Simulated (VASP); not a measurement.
**FeSi with SCAN: from relaxation to properties**

How well does SCAN reproduce what experiment finds for FeSi? The cell is relaxed first, and properties follow on it. The steps: full relaxation (SCAN), density, ELF and potential (SCAN), band structure (SCAN), density of states (SCAN), volume scan with SCAN, fit for SCAN, optical spectrum (SCAN), field gradients at the nuclei (SCAN), band structure (HSE06) and bands along the symmetry lines (TB-mBJ). Left out of this account: 1 further run (phonons: its modes failed a check). The start is a computed cell from the Materials Project.

Program: VASP 6.6.1. Level of theory: SCAN, spin-polarised from a ferromagnetic start; plane waves and PAW (Fe, Si), in the first sound run; inputs show where later runs differ. Results are calculated unless marked as measured.

Experimental background.

“Structural investigations on epsilon-FeGe at high pressure and low temperature” (2007, arxiv:cond-mat/0703031) quotes from earlier work for FeSi, cubic B20 (earlier structure refinement): lattice constant a (cubic lattice parameter a) 449.5 ± 0.2 pm [literature value quoted for comparison].

For FeSi, cubic B20 (floating-zone single crystal), “Optical phonons in the reflectivity spectrum of FeSi” (1997, arxiv:cond-mat/9706155) gives, by infrared reflectivity, Kramers-Kronig: band gap (optical gap from onset of absorption at low temperature) 70 meV [optical gap from low-temperature conductivity of a strongly correlated system (possible …].

### 1. The structure

Before any relaxation, the start is as follows. Symmetry: P2_13, No. 198, cubic system. The conventional cell has a = 4.402 Å, b = 4.402 Å, c = 4.402 Å, α = 90.00°, β = 90.00°, γ = 90.00°. Fe has 7 Si at 2.25 to 2.47 Å nearest. Si has 7 Fe at 2.25 to 2.47 Å nearest. Farther neighbours are not listed.

Structure file:

```cif
data_structure
_symmetry_space_group_name_H-M 'P 1'
_symmetry_Int_Tables_number 1
_cell_length_a 4.4022
_cell_length_b 4.4022
_cell_length_c 4.4022
_cell_angle_alpha 90.000
_cell_angle_beta 90.000
_cell_angle_gamma 90.000
_cell_volume 85.31
loop_
_atom_site_label
_atom_site_type_symbol
_atom_site_fract_x
_atom_site_fract_y
_atom_site_fract_z
_atom_site_occupancy
Fe1 Fe 0.86309 0.63691 0.36309 1
Fe2 Fe 0.63691 0.36309 0.86309 1
Fe3 Fe 0.36309 0.86309 0.63691 1
Fe4 Fe 0.13691 0.13691 0.13691 1
Si5 Si 0.15870 0.34130 0.65870 1
Si6 Si 0.34130 0.65870 0.15870 1
Si7 Si 0.65870 0.15870 0.34130 1
Si8 Si 0.84130 0.84130 0.84130 1
```

### 2. Full relaxation (SCAN)

Properties are meant for the cell that this level of theory prefers, so cell and atoms are relaxed first (ISIF = 3) until forces and stress are small; EDIFFG sets the threshold. SCAN adds the kinetic-energy density; it is numerically more delicate than r2SCAN.

File INCAR:

```
SYSTEM = FeSi
PREC = Accurate
ENCUT = 400
EDIFF = 1E-06
NELM = 100
ISMEAR = 0
SIGMA = 0.05
LREAL = .FALSE.
ALGO = Normal
METAGGA = SCAN
LASPH = .TRUE.
NBANDS = 43
ISPIN = 2
MAGMOM = 3 3 3 3 0 0 0 0
LMAXMIX = 4
LORBIT = 11
LWAVE = .FALSE.
LCHARG = .FALSE.
KPAR = 4
IBRION = 2
NSW = 60
ISIF = 3
EDIFFG = -0.01
```

File POSCAR:

```
FeSi
1.0
    4.4022097900      0.0000000000      0.0000000000
    0.0000000000      4.4022097900      0.0000000000
    0.0000000000      0.0000000000      4.4022097900
Fe Si
4 4
Direct
    0.8630876900      0.6369123100      0.3630876900
    0.6369123100      0.3630876900      0.8630876900
    0.3630876900      0.8630876900      0.6369123100
    0.1369123100      0.1369123100      0.1369123100
    0.1586982700      0.3413017300      0.6586982700
    0.3413017300      0.6586982700      0.1586982700
    0.6586982700      0.1586982700      0.3413017300
    0.8413017300      0.8413017300      0.8413017300
```

File KPOINTS:

```
Automatic mesh
0
Gamma
5 5 5
0 0 0
```

Potentials, in the order of the species: Fe and Si (PBE family, release 64).

The run is started by

```console
mpirun -np 4 vasp_std
```

The log of the run:

```text
[banner, memory and clock lines left out]
running    4 mpi-ranks, on    1 nodes
 distrk:  each k-point on    1 cores,    4 groups
 distr:  one band on    1 cores,    1 groups

 POSCAR found type information on POSCAR FeSi
 POSCAR found :  2 types and       8 ions
|                                                                             |
|               ----> ADVICE to this user running VASP <----                  |
|                                                                             |
|     You enforced a specific xc type in the INCAR file but a different       |
|     [... a line on the potential file left out ...]
|     I HOPE YOU KNOW WHAT YOU ARE DOING!                                     |
|                                                                             |

 LDA part: xc-table for (None), standard interpolation
 POSCAR, INCAR and KPOINTS ok, starting setup
 FFT: planning ... GRIDC
 FFT: planning ... GRID_SOFT
 FFT: planning ... GRID
 WAVECAR not read
 entering main loop
       N       E                     dE             d eps       ncg     rms          rms(c)
DAV:   1     0.264569363502E+03    0.26457E+03   -0.16611E+04  1892   0.107E+03
DAV:   2    -0.978517772639E+02   -0.36242E+03   -0.33673E+03  1895   0.288E+02
DAV:   3    -0.124210899342E+03   -0.26359E+02   -0.24841E+02  2118   0.934E+01
DAV:   4    -0.125063972140E+03   -0.85307E+00   -0.84598E+00  2488   0.164E+01
DAV:   5    -0.125087898360E+03   -0.23926E-01   -0.23899E-01  2362   0.245E+00    0.391E+01
DAV:   6    -0.126391743009E+03   -0.13038E+01   -0.82701E+01  2352   0.127E+02    0.313E+01
DAV:   7    -0.114634684034E+03    0.11757E+02   -0.31172E+01  2295   0.807E+01    0.105E+01
DAV:   8    -0.115634647478E+03   -0.99996E+00   -0.31938E+00  1972   0.910E+00    0.501E+00
DAV:   9    -0.115464416563E+03    0.17023E+00   -0.32325E-01  2759   0.595E+00    0.209E+00
DAV:  10    -0.115445164836E+03    0.19252E-01   -0.81538E-02  2638   0.257E+00    0.811E-01
DAV:  11    -0.115443531423E+03    0.16334E-02   -0.18502E-02  2188   0.921E-01    0.350E-01
DAV:  12    -0.115443118299E+03    0.41312E-03   -0.29798E-03  2161   0.338E-01    0.169E-01
DAV:  13    -0.115442912339E+03    0.20596E-03   -0.60681E-04  2112   0.187E-01    0.765E-02
DAV:  14    -0.115442924701E+03   -0.12361E-04   -0.22879E-04  2063   0.110E-01    0.250E-02
DAV:  15    -0.115442889697E+03    0.35003E-04   -0.53088E-05  2026   0.474E-02    0.116E-02
DAV:  16    -0.115442895979E+03   -0.62818E-05   -0.12760E-05  2260   0.233E-02    0.725E-03
DAV:  17    -0.115442897916E+03   -0.19367E-05   -0.40391E-06  2044   0.129E-02    0.274E-03
DAV:  18    -0.115442897704E+03    0.21205E-06   -0.68573E-07  1314   0.554E-03
   1 F= -.11544290E+03 E0= -.11544024E+03  d E =-.115443E+03  mag=     4.0904
 curvature:   0.00 expect dE= 0.000E+00 dE for cont linesearch  0.000E+00
 trial: gam= 0.00000 g(F)=  0.466E-01 g(S)=  0.523E-01 ort = 0.000E+00 (trialstep = 0.100E+01)
 search vector abs. value=  0.989E-01
 bond charge predicted
       N       E                     dE             d eps       ncg     rms          rms(c)
DAV:   1    -0.115837209184E+03   -0.39431E+00   -0.81130E+00  2186   0.278E+01    0.597E+00
DAV:   2    -0.115901258206E+03   -0.64049E-01   -0.31455E+00  2284   0.255E+01    0.585E+00
DAV:   3    -0.115495589065E+03    0.40567E+00   -0.88319E-01  2441   0.133E+01    0.105E+00
DAV:   4    -0.115464019291E+03    0.31570E-01   -0.10728E-01  2102   0.215E+00    0.926E-01
DAV:   5    -0.115459566779E+03    0.44525E-02   -0.22173E-02  2706   0.141E+00    0.187E-01
DAV:   6    -0.115459014022E+03    0.55276E-03   -0.18127E-03  2476   0.292E-01    0.962E-02
DAV:   7    -0.115459158655E+03   -0.14463E-03   -0.39739E-04  2271   0.151E-01    0.604E-02
DAV:   8    -0.115459133276E+03    0.25379E-04   -0.82518E-05  2251   0.640E-02    0.268E-02
DAV:   9    -0.115459131278E+03    0.19977E-05   -0.16874E-05  2487   0.307E-02    0.113E-02
DAV:  10    -0.115459125289E+03    0.59891E-05   -0.40299E-06  1919   0.135E-02    0.431E-03
DAV:  11    -0.115459131142E+03   -0.58534E-05   -0.61255E-07  1214   0.656E-03    0.255E-03
DAV:  12    -0.115459131723E+03   -0.58025E-06   -0.28729E-07  1069   0.416E-03
   2 F= -.11545913E+03 E0= -.11545691E+03  d E =-.162340E-01  mag=     4.1626
[... from here on, the cycles between the ionic steps are left out ...]
   3 F= -.11547378E+03 E0= -.11547170E+03  d E =-.308844E-01  mag=     4.1442
   4 F= -.11547376E+03 E0= -.11547167E+03  d E =-.308603E-01  mag=     4.1434
   5 F= -.11548383E+03 E0= -.11548180E+03  d E =-.100735E-01  mag=     4.1428
   6 F= -.11548390E+03 E0= -.11548189E+03  d E =-.101440E-01  mag=     4.1425
   7 F= -.11548413E+03 E0= -.11548212E+03  d E =-.103751E-01  mag=     4.1426
   8 F= -.11548529E+03 E0= -.11548329E+03  d E =-.115509E-02  mag=     4.1431
   9 F= -.11548547E+03 E0= -.11548348E+03  d E =-.133744E-02  mag=     4.1432
  10 F= -.11548564E+03 E0= -.11548366E+03  d E =-.151035E-02  mag=     4.1434
  11 F= -.11548500E+03 E0= -.11548301E+03  d E =0.646841E-03  mag=     4.1421
 trial-energy change:    0.000647  1 .order    0.000166   -0.000705    0.001037
 step:   0.4534(harm=  0.4534)  dis= 0.00068  next Energy=  -115.485786 (dE=-0.143E-03)
 bond charge predicted
       N       E                     dE             d eps       ncg     rms          rms(c)
DAV:   1    -0.115487087199E+03   -0.20899E-02   -0.72326E-02  2558   0.205E+00    0.433E-01
DAV:   2    -0.115488032574E+03   -0.94537E-03   -0.16006E-02  2412   0.176E+00    0.410E-01
DAV:   3    -0.115485710761E+03    0.23218E-02   -0.46497E-03  2454   0.952E-01    0.752E-02
DAV:   4    -0.115485607172E+03    0.10359E-03   -0.44849E-04  2082   0.138E-01    0.592E-02
DAV:   5    -0.115485603505E+03    0.36666E-05   -0.91154E-05  2804   0.967E-02    0.140E-02
DAV:   6    -0.115485591343E+03    0.12162E-04   -0.79533E-06  2144   0.178E-02    0.875E-03
DAV:   7    -0.115485596091E+03   -0.47481E-05   -0.16285E-06  1514   0.911E-03    0.427E-03
DAV:   8    -0.115485590863E+03    0.52284E-05   -0.66145E-07  1096   0.536E-03    0.164E-03
DAV:   9    -0.115485588220E+03    0.26430E-05   -0.15234E-07  1003   0.327E-03    0.862E-04
DAV:  10    -0.115485588024E+03    0.19606E-06   -0.43121E-08   988   0.156E-03
  12 F= -.11548559E+03 E0= -.11548361E+03  d E =0.554731E-04  mag=     4.1430
 curvature:  -0.41 expect dE=-0.322E-05 dE for cont linesearch -0.600E-09
 trial: gam=-0.06228 g(F)=  0.435E-05 g(S)=  0.342E-05 ort =-0.129E-05 (trialstep = 0.987E+00)
 search vector abs. value=  0.124E-04
 reached required accuracy - stopping structural energy minimisation
```

Run time: 4.9 min. Hardware: 4 MPI ranks of Intel Xeon 6975P-C (Granite Rapids), shared host; peak memory 0.87 GiB.

Lines that name or quote the potential files are left out of all logs, and their timing lines are given in words.

From OUTCAR (step 2):

```text
ion  position               nearest neighbor table
   1  0.863  0.637  0.363-   5 2.25   6 2.29   7 2.29   8 2.29   7 2.47   8 2.47   6 2.47   2 2.70
                             2 2.70   3 2.70   4 2.70   3 2.70   4 2.70
   2  0.637  0.363  0.863-   6 2.25   5 2.29   8 2.29   7 2.29   5 2.47   7 2.47   8 2.47   1 2.70
                             1 2.70   3 2.70   3 2.70   4 2.70   4 2.70
   3  0.363  0.863  0.637-   7 2.25   5 2.29   8 2.29   6 2.29   6 2.47   5 2.47   8 2.47   1 2.70
                             4 2.70   2 2.70   2 2.70   1 2.70   4 2.70
   4  0.137  0.137  0.137-   8 2.25   7 2.29   6 2.29   5 2.29   6 2.47   5 2.47   7 2.47   2 2.70
                             3 2.70   1 2.70   3 2.70   1 2.70   2 2.70
   5  0.159  0.341  0.659-   1 2.25   2 2.29   3 2.29   4 2.29   3 2.47   4 2.47   2 2.47   8 2.73
                             6 2.73   6 2.73   8 2.73   7 2.73   7 2.73
   6  0.341  0.659  0.159-   2 2.25   1 2.29   4 2.29   3 2.29   1 2.47   3 2.47   4 2.47   8 2.73
                             5 2.73   5 2.73   7 2.73   7 2.73   8 2.73
   7  0.659  0.159  0.341-   3 2.25   1 2.29   4 2.29   2 2.29   2 2.47   1 2.47   4 2.47   8 2.73
                             8 2.73   5 2.73   6 2.73   6 2.73   5 2.73
   8  0.841  0.841  0.841-   4 2.25   3 2.29   2 2.29   1 2.29   2 2.47   1 2.47   3 2.47   5 2.73
                             6 2.73   7 2.73   7 2.73   5 2.73   6 2.73

  LATTYP: Found a simple cubic cell.
 ALAT       =     4.4022097900

 Subroutine GETGRP returns: Found 12 space group operations
 (whereof  3 operations were pure point group operations)

The static configuration has the point symmetry C_3 .
 The point group associated with its full space group is T   .

 Found     11 irreducible k-points:

   k-points           NKPTS =     11   k-points in BZ     NKDIM =     11   number of bands    NBANDS=     43

   dimension x,y,z NGX =    30 NGY =   30 NGZ =   30
   dimension x,y,z NGXF=    60 NGYF=   60 NGZF=   60

   ENCUT  =  400.0 eV  29.40 Ry    5.42 a.u.   7.18  7.18  7.18*2*pi/ulx,y,z

   NELECT =      48.0000    total number of electrons

 k-points in reciprocal lattice and weights: Automatic mesh
   0.00000000  0.00000000  0.00000000       0.008
   0.20000000  0.00000000  0.00000000       0.048
   0.40000000  0.00000000  0.00000000       0.048
   0.20000000  0.20000000  0.00000000       0.096
   0.40000000  0.20000000  0.00000000       0.096
  -0.20000000  0.40000000  0.00000000       0.096
   0.40000000  0.40000000  0.00000000       0.096
   0.20000000  0.20000000  0.20000000       0.064
   0.40000000  0.20000000  0.20000000       0.192
   0.40000000  0.40000000  0.20000000       0.192
   0.40000000  0.40000000  0.40000000       0.064

 average (electrostatic) potential at core
       1 -44.1455       2 -44.1454       3 -44.1455       4 -44.1454       5 -82.4336
       6 -82.4336       7 -82.4336       8 -82.4336

 E-fermi :  10.1340

 spin component 1
 k-point     1 :       0.0000    0.0000    0.0000
  band No.  band energies     occupation
    ...
     23       8.9623      1.00000
     24       8.9624      1.00000
     25       9.8839      1.00000
     26       9.8840      1.00000
     27       9.8842      1.00000
     28      13.0208      0.00000
     29      13.0208      0.00000
     30      13.0210      0.00000
     31      13.4829      0.00000
     32      13.4830      0.00000
    ...

 k-point     2 :       0.2000    0.0000    0.0000
  band No.  band energies     occupation
    ...
     22       8.8859      1.00000
     23       8.9882      1.00000
     24       9.1657      1.00000
     25       9.6117      1.00000
     26       9.7525      1.00000
     27      10.6477      0.00000
     28      12.1540      0.00000
     29      12.2553      0.00000
     30      12.5358      0.00000
     31      12.8098      0.00000
    ...

 k-point     3 :       0.4000    0.0000    0.0000
  band No.  band energies     occupation
    ...
     22       8.7448      1.00000
     23       9.1202      1.00000
     24       9.1239      1.00000
     25       9.4408      1.00000
     26       9.4705      1.00000
     27      11.0636      0.00000
     28      11.4225      0.00000
     29      11.7720      0.00000
     30      11.9122      0.00000
     31      14.1027      0.00000
    ...

 k-point     4 :       0.2000    0.2000    0.0000
  band No.  band energies     occupation
    ...
     22       8.7308      1.00000
     23       8.9289      1.00000
     24       9.1364      1.00000
     25       9.4784      1.00000
     26       9.8051      1.00000
     27      10.7526      0.00000
     28      12.0416      0.00000
     29      12.1993      0.00000
     30      12.5076      0.00000
     31      12.9177      0.00000
    ...

 k-point     5 :       0.4000    0.2000    0.0000
  band No.  band energies     occupation
    ...
     22       8.5842      1.00000
     23       8.9461      1.00000
     24       9.1126      1.00000
     25       9.2869      1.00000
     26       9.5321      1.00000
     27      11.2837      0.00000
     28      11.7783      0.00000
     29      11.9687      0.00000
     30      12.5684      0.00000
     31      13.2230      0.00000
    ...

 k-point     6 :      -0.2000    0.4000    0.0000
  band No.  band energies     occupation
    ...
     22       8.5823      1.00000
     23       8.9911      1.00000
     24       9.1489      1.00000
     25       9.3161      1.00000
     26       9.6153      1.00000
     27      10.9517      0.00000
     28      11.4060      0.00000
     29      12.2919      0.00000
     30      12.7261      0.00000
     31      13.2717      0.00000
    ...

  Total       -0.0137544     -0.0137544     -0.0137544      0.0000000      0.0000000      0.0000000
  in kB       -0.2561039     -0.2561039     -0.2561039      0.0000000      0.0000000      0.0000000
  external PRESSURE =      -0.2561039 kB  Pullay stress =       0.0000000 kB

  energy-cutoff  :      400.00
  volume of cell :       86.05
      direct lattice vectors                 reciprocal lattice vectors
     4.414807631  0.000000000  0.000000000     0.226510436 -0.000000000 -0.000000000
     0.000000000  4.414807631  0.000000000    -0.000000000  0.226510436  0.000000000
     0.000000000 -0.000000000  4.414807631    -0.000000000 -0.000000000  0.226510436

 POSITION                                       TOTAL-FORCE (eV/Angst)
 -----------------------------------------------------------------------------------
      3.79625      2.82596      1.58885         0.002661     -0.002661      0.002661
      2.82596      1.58885      3.79625        -0.002661      0.002661      0.002661
      1.58885      3.79625      2.82596         0.002661      0.002661     -0.002661
      0.61856      0.61856      0.61856        -0.002661     -0.002661     -0.002661
      0.68506      1.52235      2.89246         0.000657     -0.000657      0.000657
      1.52235      2.89246      0.68506        -0.000657      0.000657      0.000657
      2.89246      0.68506      1.52235         0.000657      0.000657     -0.000657
      3.72975      3.72975      3.72975        -0.000657     -0.000657     -0.000657
 -----------------------------------------------------------------------------------
    total drift:                               -0.000006     -0.000001     -0.000000

  FREE ENERGIE OF THE ION-ELECTRON SYSTEM (eV)
  ---------------------------------------------------
  free  energy   TOTEN  =      -115.4855880237 eV

  energy  without entropy=     -115.4816289134  energy(sigma->0) =     -115.48360847

 reached required accuracy - stopping structural energy minimisation

 total charge
# of ion       s       p       d       tot
------------------------------------------
    1        0.465   0.693   6.566   7.723
    2        0.465   0.693   6.566   7.723
    3        0.465   0.693   6.566   7.723
    4        0.465   0.693   6.566   7.723
    5        0.730   0.920   0.000   1.651
    6        0.730   0.920   0.000   1.651
    7        0.730   0.920   0.000   1.651
    8        0.730   0.920   0.000   1.651
--------------------------------------------------
tot          4.780   6.453  26.262  37.495

 magnetization (x)
# of ion       s       p       d       tot
------------------------------------------
    1        0.008  -0.002   1.201   1.207
    2        0.008  -0.002   1.201   1.207
    3        0.008  -0.002   1.201   1.207
    4        0.008  -0.002   1.201   1.207
    5       -0.021  -0.066   0.000  -0.087
    6       -0.021  -0.066   0.000  -0.087
    7       -0.021  -0.066   0.000  -0.087
    8       -0.021  -0.066   0.000  -0.087
--------------------------------------------------
tot         -0.053  -0.270   4.805   4.482

[... 6 further parts left out ...]
```

The magnetic state follows from one typed start and may not be the lowest. The k-mesh is coarse for a metal. SCAN-type functionals tend to overstate the moments of itinerant magnets. The PAW data sets were made with PBE, which is usual practice but a small mismatch for other functionals. The run keeps the 12 symmetry operations of its start, so it cannot find a distortion of lower symmetry.

Step by step:

| step | energy less that of the first step (eV) | largest force (eV/Å) | pressure (GPa) | volume (Å³) |
| --- | --- | --- | --- | --- |
| 1 | 0.0000 | 0.4256 | 3.19 | 85.31 |
| 2 | -0.0162 | 0.0482 | -4.68 | 87.96 |
| 3 | -0.0309 | 0.1868 | -1.71 | 86.91 |
| 4 | -0.0309 | 0.2050 | -1.32 | 86.78 |
| 5 | -0.0409 | 0.0806 | -0.18 | 86.24 |
| 6 | -0.0410 | 0.0773 | 0.28 | 86.03 |
| 7 | -0.0412 | 0.0780 | 0.12 | 86.10 |
| 8 | -0.0424 | 0.0343 | -0.15 | 86.14 |
| 9 | -0.0426 | 0.0227 | -0.23 | 86.15 |
| 10 | -0.0427 | 0.0098 | -0.36 | 86.17 |
| 11 | -0.0421 | 0.0114 | 0.46 | 85.86 |
| 12 | -0.0427 | 0.0046 | -0.03 | 86.05 |

| conventional cell, symmetrised | before | after | change |
| --- | --- | --- | --- |
| a (Å) | 4.402 | 4.415 | +0.3 % |
| b (Å) | 4.402 | 4.415 | +0.3 % |
| c (Å) | 4.402 | 4.415 | +0.3 % |
| volume (Å³/atom) | 10.66 | 10.76 | +0.9 % |

The atoms that moved most (Å, as changes of fractional coordinates times the final cell):

| atom | dx | dy | dz | length |
| --- | --- | --- | --- | --- |
| Si8 | 0.016 | 0.016 | 0.016 | 0.027 |
| Si7 | -0.016 | -0.016 | 0.016 | 0.027 |
| Si6 | 0.016 | -0.016 | -0.016 | 0.027 |
| Si5 | -0.016 | 0.016 | -0.016 | 0.027 |
| Fe4 | 0.014 | 0.014 | 0.014 | 0.024 |
| Fe3 | -0.014 | -0.014 | 0.014 | 0.024 |
| Fe2 | 0.014 | -0.014 | -0.014 | 0.024 |
| Fe1 | -0.014 | 0.014 | -0.014 | 0.024 |

Final coordinates:

```xyz
8
Lattice="4.4148 0.0000 0.0000 0.0000 4.4148 0.0000 0.0000 0.0000 4.4148" Properties=species:S:1:pos:R:3 pbc="T T T"
Fe    3.7962    2.8260    1.5888
Fe    2.8260    1.5888    3.7962
Fe    1.5888    3.7962    2.8260
Fe    0.6186    0.6186    0.6186
Si    0.6851    1.5223    2.8925
Si    1.5223    2.8925    0.6851
Si    2.8925    0.6851    1.5223
Si    3.7298    3.7298    3.7298
```

This step gave:

- electrons: 48
- bands: 43
- irreducible k-points: 11
- symmetry operations: 12
- free energy (TOTEN): -115.4856 eV
- energy at zero smearing: -115.4836 eV
- Fermi energy: 10.13 eV
- pressure: -0.02561 GPa
- moment of the cell, from the last line of the log: 4.143 μB
- metallic: yes
- SCF cycles over all ionic steps: 123

Spin moment in the PAW sphere by atom:

| atom | spin moment in the PAW sphere (μB) |
| --- | --- |
| Fe1 | 1.21 |
| Fe2 | 1.21 |
| Fe3 | 1.21 |
| Fe4 | 1.21 |
| Si5 | -0.09 |
| Si6 | -0.09 |
| Si7 | -0.09 |
| Si8 | -0.09 |

It ends with a largest force of 0.005 eV/Å and a pressure of -0.03 GPa.

(Continued in part 2 of 10.)

[Lines on the potential files, build, host, timing and source positions are cut from VASP's logs without a mark.]

[Logs are printed without paths, hosts, clocks, repeated set-up lines and the standing remarks that a program may print on its own settings, such as how far it seeks lower states.]

[Hosts, paths, dates, database ids (printed as entryN), source tags and the programs' standing remarks are cut or masked in the printed files.]

[A measured line is paired with the nearest computed mode of its activity, which favours agreement.]

[In band tables of VASP the shares of atoms and orbitals are scaled to a sum of 1 inside the atoms' spheres.]
